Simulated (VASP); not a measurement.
# HgPt (Pmmm) in VASP: notebook

The runs below take HgPt through single point, with PBEsol.

Program: VASP 6.6.1. These are calculated values, not measurements. Logs are shortened: lines on timing, memory, paths and dates and some standing lists are left out, and cuts for length are marked.

## Step 1: The cell of the first run

The structure is orthorhombic, space group Pmmm (No. 47). Conventional cell: a = 2.949 Å, b = 2.993 Å, c = 3.825 Å, α = 90.00°, β = 90.00°, γ = 90.00°. Within 3.9 Å of Hg (site symmetry mmm) lie 8 Pt at 2.84 Å and 6 Hg at 2.95 to 3.83 Å. Within 3.9 Å of Pt (site symmetry mmm) lie 8 Hg at 2.84 Å and 6 Pt at 2.95 to 3.83 Å.

## Step 2: Single point, PBEsol (strain +0.0075 x Voigt [1, -1, 0, 0, 0, 0])

File INCAR:

```
PREC = Accurate
ENCUT = 570
EDIFF = 1E-6
ISMEAR = 0
SIGMA = 0.15
LREAL = False
LASPH = True
NELM = 120
ALGO = Normal
ISIF = 2
LWAVE = False
LCHARG = False
GGA = PS
NBANDS = 26
GGA_COMPAT = False
```

File KPOINTS:

```
Automatic mesh
0
Gamma
  16 16 12
```

File POSCAR:

```
HgPt
1.0
    2.9932825000      0.0000000000      0.0000000000
    0.0000000000      2.9487175000      0.0000000000
    0.0000000000      0.0000000000      3.8250000000
Hg Pt
1 1
Direct
    0.0000000000      0.0000000000      0.0000000000
    0.5000000000      0.5000000000      0.5000000000
```

Potentials or basis: VASP PAW PBE potentials, release 64 (Hg_sv_GW, Pt_sv_GW).

Command:

```sh
cat potpaw_PBE.64/Hg_sv_GW/POTCAR potpaw_PBE.64/Pt_sv_GW/POTCAR > POTCAR
mpirun -np 1 vasp_std > vasp.out
```

OUTCAR:

```text
PREC = Accurate
   ENCUT = 570
   EDIFF = 1E-6
   ISMEAR = 0
   LREAL = False
   LASPH = True
   NELM = 120
   ISIF = 2
   GGA = PS

 ion  position               nearest neighbor table
   1  0.000  0.000  0.000-   2 2.84   2 2.84   2 2.84   2 2.84   2 2.84   2 2.84   2 2.84   2 2.84

   2  0.500  0.500  0.500-   1 2.84   1 2.84   1 2.84   1 2.84   1 2.84   1 2.84   1 2.84   1 2.84

  LATTYP: Found a simple orthorhombic cell.
 ALAT       =     2.9487175000
 B/A-ratio  =     1.0151133501
 C/A-ratio  =     1.2971741104

  Lattice vectors:

 A1 = (   0.0000000000,  -2.9487175000,   0.0000000000)
 A2 = (   2.9932825000,   0.0000000000,   0.0000000000)
 A3 = (   0.0000000000,   0.0000000000,   3.8250000000)

Analysis of symmetry for initial positions (statically):
=====================================================================
 Subroutine PRICEL returns:
 Original cell was already a primitive cell.

 Routine SETGRP: Setting up the symmetry group for a
 simple orthorhombic supercell.

 Subroutine GETGRP returns: Found  8 space group operations
 (whereof  8 operations were pure point group operations)
 out of a pool of  8 trial point group operations.

The static configuration has the point symmetry D_2h.

Analysis of symmetry for dynamics (positions and initial velocities):
=====================================================================
 Subroutine PRICEL returns:
 Original cell was already a primitive cell.

 Routine SETGRP: Setting up the symmetry group for a
 simple orthorhombic supercell.

 Subroutine GETGRP returns: Found  8 space group operations
 (whereof  8 operations were pure point group operations)
 out of a pool of  8 trial point group operations.

The dynamic configuration has the point symmetry D_2h.

 Subroutine INISYM returns: Found  8 space group operations
 (whereof  8 operations are pure point group operations),
 and found     1 'primitive' translations

----------------------------------------------------------------------------------------

                                     Primitive cell

  volume of cell :      33.7608

  direct lattice vectors                    reciprocal lattice vectors
     2.993282500  0.000000000  0.000000000     0.334081397  0.000000000  0.000000000
     0.000000000  2.948717500  0.000000000     0.000000000  0.339130486  0.000000000
     0.000000000  0.000000000  3.825000000     0.000000000  0.000000000  0.261437908

[... 80 lines left out ...]
   LASPH  =      T    aspherical Exc in radial PAW
   ENCUT  =  570.0 eV  41.89 Ry    6.47 a.u.   5.83  5.74  7.45*2*pi/ulx,y,z
   NELM   =    120;   NELMIN=  2; NELMDL= -5     # of ELM steps
   EDIFF  = 0.1E-05   stopping-criterion for ELM
   LREAL  =      F    real-space projection
   EDIFFG = 0.1E-04   stopping-criterion for IOM
   NSW    =      0    number of steps for IOM
   IBRION =     -1    ionic relax: 0-MD 1-quasi-New 2-CG
   NFREE  =      0    steps in history (QN), initial steepest desc. (CG)
   ISIF   =      2    stress and relaxation
   ISYM   =      2    0-nonsym 1-usesym 2-fastsym
   POTIM  = 0.5000    time-step for ionic-motion
   TEBEG  =    0.0;   TEEND  =   0.0 temperature during run
   PSTRESS=    0.0 pullay stress
   NELECT =      38.0000    total number of electrons
   NUPDOWN=      -1.0000    fix difference up-down
   EMIN   =  10.00;   EMAX   =-10.00  energy-range for DOS
   EFERMI =   0.00;   METHOD = LEGACY
   ISMEAR =     0;   SIGMA  =   0.15  broadening in eV -4-tet -1-fermi 0-gaus
   EFERMI_NEDOS =   21; number of points for ismear=-14 and -15
   IALGO  =     38    algorithm
   IMIX   =      4    mixing-type and parameters
     AMIX     =   0.40;   BMIX     =  1.00
     AMIX_MAG =   1.60;   BMIX_MAG =  1.00
  volume/ion in A,a.u.               =      16.88       113.91
  Fermi-wavevector in a.u.,A,eV,Ry     =   1.702937  3.218084 39.456821  2.899995
  Thomas-Fermi vector in A             =   2.782615
   LORBIT       =      0    0 simple, 1 ext, 2 COOP (PROOUT), +10 PAW based schemes
   GGA     = PS    functional components
   LHFCALC =     F    Hartree Fock is set to
   AEXX    =    0.0000 exact exchange contribution
   IVDW    =     0    specifies the selected vdW correction
   LEPSILON=     F    determine dielectric tensor
   LRPA    =     F    only Hartree local field effects (RPA)
 non-spin polarized calculation
 Gauss-broadening in eV      SIGMA  =   0.15
  energy-cutoff  :      570.00
  volume of cell :       33.76
 maximum number of plane-waves:      1063
 NGX is ok and might be reduce to    24
   NGX = 11   NGY = 11   NGZ = 15

 number of electron      37.9999998 magnetization

 Free energy of the ion-electron system (eV)
  ---------------------------------------------------
  ext. energy  EPLUGINS =         0.00000000
  ---------------------------------------------------
  free energy    TOTEN  =        -7.58746098 eV

  energy without entropy =       -7.58116283  energy(sigma->0) =       -7.58431190

 E-fermi :   9.3816     XC(G=0): -13.5764

 val. band max:        9.3695247893   @ k =   0.0625   0.1250   0.2500
 cond. band min:       9.3971445380   @ k =   0.1875   0.1250   0.3333
 fundamental gap:      0.0276197488
 Fermi energy:         9.3816250923

 k-point     1 :       0.0000    0.0000    0.0000
  band No.  band energies     occupation
      1    -106.0002      2.00000
      2     -88.7595      2.00000
      3     -54.2835      2.00000
      4     -54.2834      2.00000
      5     -54.2798      2.00000
      6     -42.9155      2.00000
[... 685 lines left out ...]
     25      23.7414      0.00000
     26      25.2251      0.00000

 [... further k-points ...]

------------------------ aborting loop because EDIFF is reached ----------------------------------------

  FORCE on cell =-STRESS in cart. coord.  units (eV):
  Direction    XX          YY          ZZ          XY          YZ          ZX
  --------------------------------------------------------------------------------------
  -------------------------------------------------------------------------------------
  Total        0.2487085      0.6401072      0.5929451      0.0000000      0.0000000      0.0000000
  in kB       11.8029067     30.3774247     28.1392641      0.0000000      0.0000000      0.0000000
  external PRESSURE =      23.4398652 kB  Pullay stress =       0.0000000 kB

 VOLUME and BASIS-vectors are now :
 -----------------------------------------------------------------------------
  energy-cutoff  :      570.00
  volume of cell :       33.76
      direct lattice vectors                 reciprocal lattice vectors
     2.993282500  0.000000000  0.000000000     0.334081397  0.000000000  0.000000000
     0.000000000  2.948717500  0.000000000     0.000000000  0.339130486  0.000000000
     0.000000000  0.000000000  3.825000000     0.000000000  0.000000000  0.261437908

 POSITION                                       TOTAL-FORCE (eV/Angst)
 -----------------------------------------------------------------------------------
      0.00000      0.00000      0.00000         0.000000      0.000000      0.000000
      1.49664      1.47436      1.91250         0.000000      0.000000      0.000000
 -----------------------------------------------------------------------------------
    total drift:                                0.000000      0.000000     -0.000000

  FREE ENERGIE OF THE ION-ELECTRON SYSTEM (eV)
  ---------------------------------------------------
  free  energy   TOTEN  =        -7.5874609784 eV

  energy  without entropy=       -7.5811628287  energy(sigma->0) =       -7.58431190
```

OSZICAR:

```text
N       E                     dE             d eps       ncg     rms          rms(c)
DAV:   1     0.766518726607E+03    0.76652E+03   -0.24908E+04 29858   0.211E+03
DAV:   2     0.468148960393E+02   -0.71970E+03   -0.68831E+03 29576   0.775E+02
DAV:   3    -0.689594813982E+01   -0.53711E+02   -0.52546E+02 42096   0.217E+02
DAV:   4    -0.859477150901E+01   -0.16988E+01   -0.16927E+01 35460   0.433E+01
DAV:   5    -0.864017237137E+01   -0.45401E-01   -0.45382E-01 41886   0.751E+00    0.781E+01
DAV:   6    -0.767563984044E+01    0.96453E+00   -0.42736E+00 35826   0.139E+01    0.366E+01
DAV:   7    -0.764971044592E+01    0.25929E-01   -0.10336E+00 42232   0.158E+01    0.163E+01
DAV:   8    -0.759012954546E+01    0.59581E-01   -0.24763E-01 41236   0.673E+00    0.189E+00
DAV:   9    -0.758784515668E+01    0.22844E-02   -0.23295E-02 42370   0.247E+00    0.113E+00
DAV:  10    -0.758785054418E+01   -0.53875E-05   -0.62351E-04 32552   0.273E-01    0.114E+00
DAV:  11    -0.758782042440E+01    0.30120E-04   -0.22101E-05 47168   0.716E-02    0.104E+00
DAV:  12    -0.758755380206E+01    0.26662E-03   -0.24378E-03 38646   0.907E-01    0.934E-01
DAV:  13    -0.758747471348E+01    0.79089E-04   -0.22845E-04 39512   0.286E-01    0.293E-01
DAV:  14    -0.758746100457E+01    0.13709E-04   -0.84827E-05 43198   0.164E-01    0.620E-02
DAV:  15    -0.758746097838E+01    0.26194E-07   -0.28848E-06 30180   0.191E-02
   1 F= -.75874610E+01 E0= -.75843119E+01  d E =-.629815E-02
```

stdout:

```text
POSCAR found type information on POSCAR HgPt
 POSCAR found :  2 types and       2 ions
 scaLAPACK will be used
 -----------------------------------------------------------------------------
|                                                                             |
|                                                                             |
|     You enforced a specific xc type in the INCAR file but a different       |
|     I HOPE YOU KNOW WHAT YOU ARE DOING!                                     |
|                                                                             |
 -----------------------------------------------------------------------------

 LDA part: xc-table for (Slater+PW92), standard interpolation
 POSCAR, INCAR and KPOINTS ok, starting setup
 FFT: planning ... GRIDC
 FFT: planning ... GRID_SOFT
 FFT: planning ... GRID
 WAVECAR not read
 entering main loop
```

Wall time 4.8 min (1 thread of Intel Xeon Platinum 8488C (Sapphire Rapids), shared host); peak memory 0.72 GiB.

Results:

```yaml
Free_energy: -7.5875 eV
Pressure: 2.3 GPa
Band_gap_on_the_k_mesh: zero (bands 19 and 20 overlap by 3.95 eV)
```

Caveat: the cell differs from its parent crystal (strain +0.0075 x Voigt [1, -1, 0, 0, 0, 0]); the PAW data sets were made with another functional, which shifts forces and pressure a little; spin-orbit coupling is left out, which moves the levels of the heavy elements.

## Step 3: Single point, PBEsol (strain -0.0300 x Voigt [1, -1, 0, 0, 0, 0])

File INCAR:

```
SYSTEM = HgPt
PREC = Accurate
ENCUT = 520
EDIFF = 1E-6
ISMEAR = 0
SIGMA = 0.15
LREAL = .False.
LASPH = .True.
NELM = 60
ALGO = Fast
ISIF = 2
LWAVE = .False.
LCHARG = .True.
GGA = PS
LELF = .True.
LVHAR = .True.
NBANDS = 18
```

File KPOINTS:

```
Automatic mesh
0
Gamma
  16 16 12
  0 0 0
```

File POSCAR:

```
HgPt
1.0
    2.8818700000      0.0000000000      0.0000000000
    0.0000000000      3.0601300000      0.0000000000
    0.0000000000      0.0000000000      3.8250000000
Hg Pt
1 1
Direct
    0.0000000000      0.0000000000      0.0000000000
    0.5000000000      0.5000000000      0.5000000000
```

Potentials or basis: VASP PAW PBE potentials, release 64 (Hg, Pt).

Command:

```sh
cat potpaw_PBE.64/Hg/POTCAR potpaw_PBE.64/Pt/POTCAR > POTCAR
mpirun -np 1 vasp_std > vasp.out
```

Run time: 4.1 min. Hardware: 1 thread of AMD EPYC 7R43 (Zen 3), shared host; peak memory 0.41 GiB.

The run converged. Its results:

| Item | Value |
| --- | --- |
| Free energy | -7.5017 eV |
| Pressure | 4.9 GPa |
| Band gap on the k mesh | zero (bands 11 and 12 overlap by 3.88 eV) |

Stress tensor (GPa, compression positive):
```
8.74 0.00 0.00
0.00 1.07 0.00
0.00 0.00 4.92
```

Levels at points of the mesh, in eV from the Fermi level:
| k point | band 9 | band 10 | band 11 | band 12 | band 13 | band 14 |
| --- | --- | --- | --- | --- | --- | --- |
| (0.00, 0.00, 0.00) | -1.25 | -1.10 | -0.90 | 1.51 | 6.72 | 7.35 |
| (0.50, 0.00, 0.00) | -3.09 | -2.75 | -1.89 | 1.28 | 8.97 | 9.90 |
| (0.00, 0.50, 0.00) | -4.00 | -2.13 | -1.58 | 0.30 | 8.60 | 9.88 |
| (0.50, 0.50, 0.00) | -1.46 | -0.33 | -0.12 | -0.05 | 4.08 | 5.33 |
| (0.00, 0.00, 0.50) | -2.52 | -2.38 | -2.01 | -1.07 | 12.74 | 13.33 |
| (0.50, 0.00, 0.50) | -1.77 | -1.26 | -1.05 | -0.94 | 2.86 | 3.66 |
| (0.00, 0.50, 0.50) | -1.56 | -1.38 | -1.22 | -1.10 | 2.49 | 2.64 |
| (0.50, 0.50, 0.50) | -1.68 | -0.07 | 1.71 | 5.19 | 5.77 | 5.82 |

Caveat: the cell differs from its parent crystal (strain -0.0300 x Voigt [1, -1, 0, 0, 0, 0]); the stress differs along the axes, from 1 to 9 GPa; the PAW data sets were made with another functional, which shifts forces and pressure a little; spin-orbit coupling is left out, which moves the levels of the heavy elements.

## Step 4: Single point, PBEsol (strain +0.0150 x Voigt [1, -1, 0, 0, 0, 0])

File INCAR:

```
SYSTEM = HgPt
PREC = Accurate
ENCUT = 520
EDIFF = 1E-6
ISMEAR = 0
SIGMA = 0.15
LREAL = .FALSE.
LASPH = .TRUE.
NELM = 100
ALGO = Fast
ISIF = 2
LWAVE = .FALSE.
LCHARG = .FALSE.
GGA = PS
NBANDS = 18
```

File KPOINTS:

```
Automatic mesh
0
G
  16 16 12
  0 0 0
```

File POSCAR:

```
HgPt
1.0
    3.0155650000      0.0000000000      0.0000000000
    0.0000000000      2.9264350000      0.0000000000
    0.0000000000      0.0000000000      3.8250000000
Hg Pt
1 1
Direct
    0.0000000000      0.0000000000      0.0000000000
    0.5000000000      0.5000000000      0.5000000000
```

Potentials or basis: VASP PAW PBE potentials, release 64 (Hg, Pt).

Command:

```sh
cat potpaw_PBE.64/Hg/POTCAR potpaw_PBE.64/Pt/POTCAR > POTCAR
mpirun -np 1 vasp_std > vasp.out
```

OUTCAR:

```text
SYSTEM = HgPt
   PREC = Accurate
   ENCUT = 520
   EDIFF = 1E-6
   ISMEAR = 0
   LREAL = .FALSE.
   LASPH = .TRUE.
   NELM = 100
   ISIF = 2
   GGA = PS

 ion  position               nearest neighbor table
   1  0.000  0.000  0.000-   2 2.84   2 2.84   2 2.84   2 2.84   2 2.84   2 2.84   2 2.84   2 2.84

   2  0.500  0.500  0.500-   1 2.84   1 2.84   1 2.84   1 2.84   1 2.84   1 2.84   1 2.84   1 2.84

  LATTYP: Found a simple orthorhombic cell.
 ALAT       =     2.9264350000
 B/A-ratio  =     1.0304568528
 C/A-ratio  =     1.3070510707

[... 696 lines left out ...]

  FORCE on cell =-STRESS in cart. coord.  units (eV):
  Direction    XX          YY          ZZ          XY          YZ          ZX
  --------------------------------------------------------------------------------------
  -------------------------------------------------------------------------------------
  Total        0.4842263      1.2821136      1.0491603      0.0000000      0.0000000      0.0000000
  in kB       22.9837002     60.8552523     49.7981739      0.0000000      0.0000000      0.0000000
  external PRESSURE =      44.5457088 kB  Pullay stress =       0.0000000 kB

 VOLUME and BASIS-vectors are now :
 -----------------------------------------------------------------------------
  energy-cutoff  :      520.00
  volume of cell :       33.76
      direct lattice vectors                 reciprocal lattice vectors
     3.015565000  0.000000000  0.000000000     0.331612816  0.000000000  0.000000000
     0.000000000  2.926435000  0.000000000     0.000000000  0.341712698  0.000000000
     0.000000000  0.000000000  3.825000000     0.000000000  0.000000000  0.261437908

 POSITION                                       TOTAL-FORCE (eV/Angst)
 -----------------------------------------------------------------------------------
      0.00000      0.00000      0.00000         0.000000      0.000000      0.000000
      1.50778      1.46322      1.91250         0.000000      0.000000      0.000000
 -----------------------------------------------------------------------------------
    total drift:                                0.000000      0.000000     -0.000000

  FREE ENERGIE OF THE ION-ELECTRON SYSTEM (eV)
  ---------------------------------------------------
  free  energy   TOTEN  =        -7.5204348729 eV

  energy  without entropy=       -7.5140503051  energy(sigma->0) =       -7.51724259
```

stdout:

```text
POSCAR found type information on POSCAR HgPt
 POSCAR found :  2 types and       2 ions
 scaLAPACK will be used
 -----------------------------------------------------------------------------
|                                                                             |
|                                                                             |
|     You enforced a specific xc type in the INCAR file but a different       |
|     I HOPE YOU KNOW WHAT YOU ARE DOING!                                     |
|                                                                             |
 -----------------------------------------------------------------------------

 LDA part: xc-table for (Slater+PW92), standard interpolation
 POSCAR, INCAR and KPOINTS ok, starting setup
 FFT: planning ... GRIDC
 FFT: planning ... GRID_SOFT
 FFT: planning ... GRID
 WAVECAR not read
 entering main loop
```

Run time: 4.4 min. Hardware: 1 thread of AMD EPYC 7R43 (Zen 3), shared host; peak memory 0.41 GiB.

What came out:

```yaml
Free_energy: -7.5204 eV
Pressure: 4.5 GPa
Band_gap_on_the_k_mesh: zero (bands 11 and 12 overlap by 3.91 eV)
```

Caveat: the cell differs from its parent crystal (strain +0.0150 x Voigt [1, -1, 0, 0, 0, 0]); the cell stands under pressure; the PAW data sets were made with another functional, which shifts forces and pressure a little; spin-orbit coupling is left out, which moves the levels of the heavy elements.

## Step 5: Summary

```tsv
potentials or basis	cell	cutoff (eV)	gap on the mesh (eV)	pressure (GPa)
VASP PAW PBE potentials, release 64 (Hg_sv_GW, Pt_sv_GW)	a = 2.993, b = 2.949, c = 3.825 Å, 2 atoms	570	none	2.3
VASP PAW PBE potentials, release 64 (Hg, Pt)	a = 2.882, b = 3.060, c = 3.825 Å, 2 atoms	520	none	4.9
VASP PAW PBE potentials, release 64 (Hg, Pt)	a = 3.016, b = 2.926, c = 3.825 Å, 2 atoms	520	none	4.5
```

Alike in all rows: task single point; level PBEsol; no spin polarisation; k mesh 16 × 16 × 12; smearing gaussian 0.15 eV.

Caveats: the PAW data sets were made with another functional, which shifts forces and pressure a little; spin-orbit coupling is left out, which moves the levels of the heavy elements; the stress differs along the axes, from 1 to 9 GPa (at least some runs); the cell stands under pressure (at least some runs).

Total energies depend on the potentials used, so only differences within one code and one set of settings carry meaning.

The gap in the log of VASP goes by the Fermi energy; the results here count the filled bands.